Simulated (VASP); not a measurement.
# CaMg (Amm2) in VASP: notebook

The runs below take CaMg through single point, with PBEsol.

Program: VASP 6.6.1. These are calculated values, not measurements. Logs are shortened: lines on timing, memory, paths and dates and some standing lists are left out, and cuts for length are marked.

### Step 1. The cell of the first run

Symmetry: Amm2, No. 38, orthorhombic system. The conventional cell has a = 3.924 Å, b = 5.549 Å, c = 5.549 Å, α = 90.00°, β = 90.00°, γ = 90.00°. Ca (site symmetry mm2) is surrounded by 8 Mg at 3.33 to 3.46 Å. Mg (site symmetry mm2) is surrounded by 8 Ca at 3.33 to 3.46 Å.

The cell comes from a database or a generator and needn't be the stable form of this composition.

### Step 2. Single point, PBEsol (mode 5 frozen in at -0.035 Å and mode 6 at -0.035 Å (largest displacements))

INCAR

```
  ALGO = Normal
  EDIFF = 1E-7
  ENCUT = 520
  GGA = PS
  ISIF = 2
  ISMEAR = 0
  LASPH = True
  LCHARG = False
  LREAL = False
  LWAVE = False
  NBANDS = 13
  NELM = 100
  PREC = Accurate
  SIGMA = 0.15
```

KPOINTS

```
k-points
0
Gamma
  12 12 12
```

POSCAR

```
CaMg
1.0
    3.9237699168      0.0000000000      0.0000000000
    0.0000000000      3.9237699168      0.0000000000
    0.0000000000      0.0000000000      3.9237699168
Ca Mg
1 1
Direct
    0.0000000000      0.0054094623      0.0054094623
    0.5000000000      0.4910800070      0.4910800070
```

Potentials or basis: VASP PAW PBE potentials, release 64 (Ca_sv, Mg).

The run is started by

```
cat potpaw_PBE.64/Ca_sv/POTCAR potpaw_PBE.64/Mg/POTCAR > POTCAR
mpirun -np 1 vasp_std > vasp.out
```

OUTCAR:

```text
EDIFF = 1E-7
   ENCUT = 520
   GGA = PS
   ISIF = 2
   ISMEAR = 0
   LASPH = True
   LREAL = False
   NELM = 100
   PREC = Accurate

 ion  position               nearest neighbor table
   1  0.000  0.005  0.005-   2 3.33   2 3.33   2 3.40   2 3.40   2 3.40   2 3.40
   2  0.500  0.491  0.491-   1 3.33   1 3.33   1 3.40   1 3.40   1 3.40   1 3.40

  LATTYP: Found a simple cubic cell.
 ALAT       =     3.9237699168

  Lattice vectors:

 A1 = (   3.9237699168,   0.0000000000,   0.0000000000)
 A2 = (   0.0000000000,   3.9237699168,   0.0000000000)
 A3 = (   0.0000000000,   0.0000000000,   3.9237699168)

Analysis of symmetry for initial positions (statically):
=====================================================================
 Subroutine PRICEL returns:
 Original cell was already a primitive cell.

 Routine SETGRP: Setting up the symmetry group for a
 simple cubic supercell.

 Subroutine GETGRP returns: Found  4 space group operations
 (whereof  4 operations were pure point group operations)
 out of a pool of 48 trial point group operations.

The static configuration has the point symmetry C_2v.

Analysis of symmetry for dynamics (positions and initial velocities):
=====================================================================
 Subroutine PRICEL returns:
 Original cell was already a primitive cell.

 Routine SETGRP: Setting up the symmetry group for a
 simple cubic supercell.

 Subroutine GETGRP returns: Found  4 space group operations
 (whereof  4 operations were pure point group operations)
 out of a pool of 48 trial point group operations.

The dynamic configuration has the point symmetry C_2v.

 Subroutine INISYM returns: Found  4 space group operations
 (whereof  4 operations are pure point group operations),
 and found     1 'primitive' translations

----------------------------------------------------------------------------------------

                                     Primitive cell

  volume of cell :      60.4102

  direct lattice vectors                    reciprocal lattice vectors
     3.923769917  0.000000000  0.000000000     0.254856941  0.000000000  0.000000000
     0.000000000  3.923769917  0.000000000     0.000000000  0.254856941  0.000000000
     0.000000000  0.000000000  3.923769917     0.000000000  0.000000000  0.254856941

  length of vectors
     3.923769917  3.923769917  3.923769917     0.254856941  0.254856941  0.254856941

  position of ions in fractional coordinates (direct lattice)
     0.000000000  0.005409462  0.005409462
     0.500000000  0.491080007  0.491080007

  ion indices of the primitive-cell ions
   primitive index   ion index
                 1           1
                 2           2

----------------------------------------------------------------------------------------

 KPOINTS: k-points

Automatic generation of k-mesh.
 Grid dimensions read from file:
 generate k-points for:   12   12   12

 Generating k-lattice:

  Cartesian coordinates                     Fractional coordinates (reciprocal lattice)
     0.021238078  0.000000000  0.000000000     0.083333333  0.000000000  0.000000000
     0.000000000  0.021238078  0.000000000     0.000000000  0.083333333  0.000000000
     0.000000000  0.000000000  0.021238078     0.000000000  0.000000000  0.083333333

  Length of vectors
     0.021238078  0.021238078  0.021238078

  Shift w.r.t. Gamma in fractional coordinates (k-lattice)
     0.000000000  0.000000000  0.000000000

 Subroutine IBZKPT returns following result:
 ===========================================

 Found    301 irreducible k-points:

 Following reciprocal coordinates:
            Coordinates               Weight
  0.000000  0.000000  0.000000      1.000000
  0.083333  0.000000  0.000000      2.000000
  0.000000  0.083333  0.000000      4.000000
  0.166667  0.000000  0.000000      2.000000
  0.000000  0.166667  0.000000      4.000000
  0.250000  0.000000  0.000000      2.000000
[... 16 lines left out ...]
  0.083333  0.000000  0.250000      8.000000
  0.000000 -0.250000  0.083333      4.000000
 [... further k-points ...]
   k-points           NKPTS =    301   k-points in BZ     NKDIM =    301   number of bands    NBANDS=     13
   number of dos      NEDOS =    301   number of ions     NIONS =      2
   total plane-waves  NPLWV =  27000
   dimension x,y,z NGX =    30 NGY =   30 NGZ =   30
   dimension x,y,z NGXF=    60 NGYF=   60 NGZF=   60
   ions per type =               1   1
   NGX,Y,Z   is equivalent  to a cutoff of  12.71, 12.71, 12.71 a.u.
   NGXF,Y,Z  is equivalent  to a cutoff of  25.42, 25.42, 25.42 a.u.
 SYSTEM =  unknown system
   PREC   = accura    normal or accurate (medium, high low for compatibility)
   ISTART =      0    job   : 0-new  1-cont  2-samecut
   ICHARG =      2    charge: 1-file 2-atom 10-const
   ISPIN  =      1    spin polarized calculation?
   LNONCOLLINEAR =      F non collinear calculations
   LSORBIT =      F    spin-orbit coupling
   LASPH  =      T    aspherical Exc in radial PAW
   ENCUT  =  520.0 eV  38.22 Ry    6.18 a.u.   7.30  7.30  7.30*2*pi/ulx,y,z
   NELM   =    100;   NELMIN=  2; NELMDL= -5     # of ELM steps
   EDIFF  = 0.1E-06   stopping-criterion for ELM
   LREAL  =      F    real-space projection
   EDIFFG = 0.1E-05   stopping-criterion for IOM
   NSW    =      0    number of steps for IOM
   IBRION =     -1    ionic relax: 0-MD 1-quasi-New 2-CG
   NFREE  =      0    steps in history (QN), initial steepest desc. (CG)
   ISIF   =      2    stress and relaxation
   ISYM   =      2    0-nonsym 1-usesym 2-fastsym
   POTIM  = 0.5000    time-step for ionic-motion
   TEBEG  =    0.0;   TEEND  =   0.0 temperature during run
   PSTRESS=    0.0 pullay stress
   NELECT =      12.0000    total number of electrons
   NUPDOWN=      -1.0000    fix difference up-down
   EMIN   =  10.00;   EMAX   =-10.00  energy-range for DOS
   EFERMI =   0.00;   METHOD = LEGACY
   ISMEAR =     0;   SIGMA  =   0.15  broadening in eV -4-tet -1-fermi 0-gaus
   EFERMI_NEDOS =   21; number of points for ismear=-14 and -15
   IALGO  =     38    algorithm
   IMIX   =      4    mixing-type and parameters
     AMIX     =   0.40;   BMIX     =  1.00
     AMIX_MAG =   1.60;   BMIX_MAG =  1.00
  volume/ion in A,a.u.               =      30.21       203.83
  Fermi-wavevector in a.u.,A,eV,Ry     =   0.955209  1.805083 12.414284  0.912424
  Thomas-Fermi vector in A             =   2.084026
   LORBIT       =      0    0 simple, 1 ext, 2 COOP (PROOUT), +10 PAW based schemes
   GGA     = PS    functional components
   LHFCALC =     F    Hartree Fock is set to
   AEXX    =    0.0000 exact exchange contribution
   IVDW    =     0    specifies the selected vdW correction
   LEPSILON=     F    determine dielectric tensor
   LRPA    =     F    only Hartree local field effects (RPA)
 non-spin polarized calculation
 Gauss-broadening in eV      SIGMA  =   0.15
  energy-cutoff  :      520.00
  volume of cell :       60.41
 maximum number of plane-waves:      1647
 NGX is ok and might be reduce to    30
   NGX = 15   NGY = 15   NGZ = 15

 number of electron      12.0000000 magnetization

 Free energy of the ion-electron system (eV)
  ---------------------------------------------------
  ext. energy  EPLUGINS =         0.00000000
  ---------------------------------------------------
  free energy    TOTEN  =        -4.03408484 eV

  energy without entropy =       -4.01559666  energy(sigma->0) =       -4.02484075

 E-fermi :   2.2398     XC(G=0):  -8.3377

 val. band max:        2.2313814717   @ k =  -0.1667  -0.3333   0.3333
 cond. band min:       2.2441553266   @ k =   0.0000   0.2500   0.1667
 fundamental gap:      0.0127738549
 Fermi energy:         2.2397663219

 k-point     1 :       0.0000    0.0000    0.0000
  band No.  band energies     occupation
      1     -38.9901      2.00000
      2     -20.0500      2.00000
      3     -20.0496      2.00000
      4     -20.0492      2.00000
      5      -2.9660      2.00000
      6       3.2463      0.00000
      7       3.2464      0.00000
      8       6.1410      0.00000
      9       6.1450      0.00000
     10       6.1616      0.00000
     11       6.4006      0.00000
     12       6.4132      0.00000
     13       6.4178      0.00000

 k-point     2 :       0.0833    0.0000    0.0000
  band No.  band energies     occupation
      1     -38.9898      2.00000
      2     -20.0550      2.00000
      3     -20.0495      2.00000
      4     -20.0488      2.00000
      5      -2.8915      2.00000
      6       3.1307      0.00000
      7       3.2870      0.00000
      8       5.7872      0.00000
      9       5.7947      0.00000
     10       6.1696      0.00000
     11       6.2107      0.00000
     12       6.8142      0.00000
     13       6.8244      0.00000

 k-point     3 :       0.0000    0.0833    0.0000
  band No.  band energies     occupation
      1     -38.9898      2.00000
      2     -20.0551      2.00000
      3     -20.0491      2.00000
      4     -20.0491      2.00000
      5      -2.8915      2.00000
      6       3.1306      0.00000
      7       3.2871      0.00000
      8       5.7886      0.00000
      9       5.7920      0.00000
     10       6.1706      0.00000
     11       6.2145      0.00000
     12       6.8150      0.00000
     13       6.8191      0.00000
[... 305 lines left out ...]
 k-point    23 :       0.0833    0.0000    0.2500
  band No.  band energies     occupation
      1     -38.9874      2.00000
      2     -20.0896      2.00000
      3     -20.0514      2.00000
      4     -20.0456      2.00000
      5      -2.2387      2.00000
      6       2.0983      1.81769
      7       3.4976      0.00000
      8       4.8438      0.00000
      9       5.0668      0.00000
     10       6.1084      0.00000
     11       6.2397      0.00000
     12       7.6399      0.00000
     13       8.1401      0.00000

 k-point    24 :       0.0000   -0.2500    0.0833
  band No.  band energies     occupation
      1     -38.9874      2.00000
      2     -20.0896      2.00000
      3     -20.0514      2.00000
      4     -20.0456      2.00000
      5      -2.2387      2.00000
      6       2.0984      1.81748
      7       3.4974      0.00000
      8       4.8483      0.00000
      9       5.0633      0.00000
     10       6.1089      0.00000
     11       6.2363      0.00000
     12       7.6442      0.00000
     13       8.1360      0.00000

 [... further k-points ...]
[... 5 lines left out ...]
  --------------------------------------------------------------------------------------
  -------------------------------------------------------------------------------------
  Total        0.0429971      0.0315459      0.0315459     -0.0000000      0.0179048      0.0000000
  in kB        1.1403530      0.8366481      0.8366481     -0.0000000      0.4748638      0.0000000
  external PRESSURE =       0.9378831 kB  Pullay stress =       0.0000000 kB

 VOLUME and BASIS-vectors are now :
 -----------------------------------------------------------------------------
  energy-cutoff  :      520.00
  volume of cell :       60.41
      direct lattice vectors                 reciprocal lattice vectors
     3.923769917  0.000000000  0.000000000     0.254856941  0.000000000  0.000000000
     0.000000000  3.923769917  0.000000000     0.000000000  0.254856941  0.000000000
     0.000000000  0.000000000  3.923769917     0.000000000  0.000000000  0.254856941

 POSITION                                       TOTAL-FORCE (eV/Angst)
 -----------------------------------------------------------------------------------
      0.00000      0.02123      0.02123         0.000000     -0.133744     -0.133744
      1.96188      1.92688      1.92688         0.000000      0.133744      0.133744
 -----------------------------------------------------------------------------------
    total drift:                                0.000000     -0.000025     -0.000025

  FREE ENERGIE OF THE ION-ELECTRON SYSTEM (eV)
  ---------------------------------------------------
  free  energy   TOTEN  =        -4.0340848441 eV

  energy  without entropy=       -4.0155966551  energy(sigma->0) =       -4.02484075
```

Run time: 2.2 min. Hardware: 1 thread of Intel Xeon Platinum 8488C (Sapphire Rapids), shared host; peak memory 0.38 GiB.

What came out:

| Property | Result |
| --- | --- |
| Free energy | -4.0341 eV |
| Pressure | 0.1 GPa |
| Largest force | 0.189 eV/Å |
| Band gap on the k mesh | none (metal or under the smearing width) |

Forces in eV/Å, atoms in the order of the input:
```
Ca   0.000 -0.134 -0.134
Mg   0.000  0.134  0.134
```

Caveat: the PAW data sets were made with another functional, which shifts forces and pressure a little.

### Step 3. Single point, PBEsol (mode 5 frozen in at -0.140 Å and mode 6 at -0.035 Å (largest displacements))

INCAR

```
SYSTEM = CaMg
PREC     = Accurate       ! precision mode
ENCUT    = 520            ! plane-wave cutoff, eV
EDIFF    = 1E-6           ! SCF threshold, eV
ISMEAR   = 0              ! smearing method
SIGMA    = 0.15           ! smearing width, eV
LREAL    = .False.        ! projectors in reciprocal space
LASPH    = .True.         ! aspherical terms in the spheres
NELM     = 100            ! most SCF steps
ALGO     = Normal         ! electronic algorithm
ISIF     = 2              ! what is computed and relaxed
LWAVE    = .False.        ! write WAVECAR
LCHARG   = .True.         ! write CHGCAR
GGA      = PS             ! functional
LELF     = .True.         ! ELF
LVHAR    = .True.       
NBANDS   = 13             ! bands
```

KPOINTS

```
regular mesh
0
Gamma
  12 12 12
  0 0 0
```

POSCAR

```
CaMg
1.0
    3.9237699168      0.0000000000      0.0000000000
    0.0000000000      3.9237699168      0.0000000000
    0.0000000000      0.0000000000      3.9237699168
Ca Mg
1 1
Direct
    0.0000000000      0.0216378491      0.0054094623
    0.5000000000      0.4643200282      0.4910800070
```

Potentials or basis: VASP PAW PBE potentials, release 64 (Ca_sv, Mg).

The run is started by

```
cat potpaw_PBE.64/Ca_sv/POTCAR potpaw_PBE.64/Mg/POTCAR > POTCAR
mpirun -np 1 vasp_std > vasp.out
```

Wall time 3.7 min (1 thread of Intel Xeon Platinum 8488C (Sapphire Rapids), shared host); peak memory 0.55 GiB.

Results (log left out):

```
Free energy            : -3.9780 eV
Pressure               : 0.4 GPa
Largest force          : 0.547 eV/Å
Band gap on the k mesh : none (metal or under the smearing width)
```

Forces on the atoms (eV/Å):
```
Ca   0.000 -0.529 -0.142
Mg   0.000  0.529  0.142
```

Stress tensor (GPa, compression positive):
```
0.58 0.00 0.00
0.00 0.08 0.19
0.00 0.19 0.54
```

Levels at points of the mesh, in eV from the Fermi level:
```
           k point  band 3  band 4  band 5  band 6  band 7  band 8  band 9  band 10
(0.00, 0.00, 0.00)  -22.29  -22.29   -5.20    0.99    0.99    3.82    3.83     3.91
(0.50, 0.00, 0.00)  -22.28  -22.28   -2.93   -2.46    1.77    2.32    2.37     4.09
(0.00, 0.50, 0.00)  -22.28  -22.28   -2.97   -2.42    1.75    2.35    2.36     4.08
(0.00, 0.00, 0.50)  -22.28  -22.28   -2.93   -2.45    1.77    2.32    2.37     4.09
(0.50, 0.50, 0.00)  -22.36  -22.27   -1.86   -0.32   -0.29    0.36    2.87     2.92
(0.00, 0.50, 0.50)  -22.36  -22.27   -1.86   -0.33   -0.29    0.36    2.87     2.92
(0.50, 0.00, 0.50)  -22.36  -22.27   -1.88   -0.30   -0.30    0.35    2.94     2.94
(0.50, 0.50, 0.50)  -22.35  -22.35   -0.35   -0.31   -0.30    1.58    2.76     2.77
```

Caveat: the PAW data sets were made with another functional, which shifts forces and pressure a little.
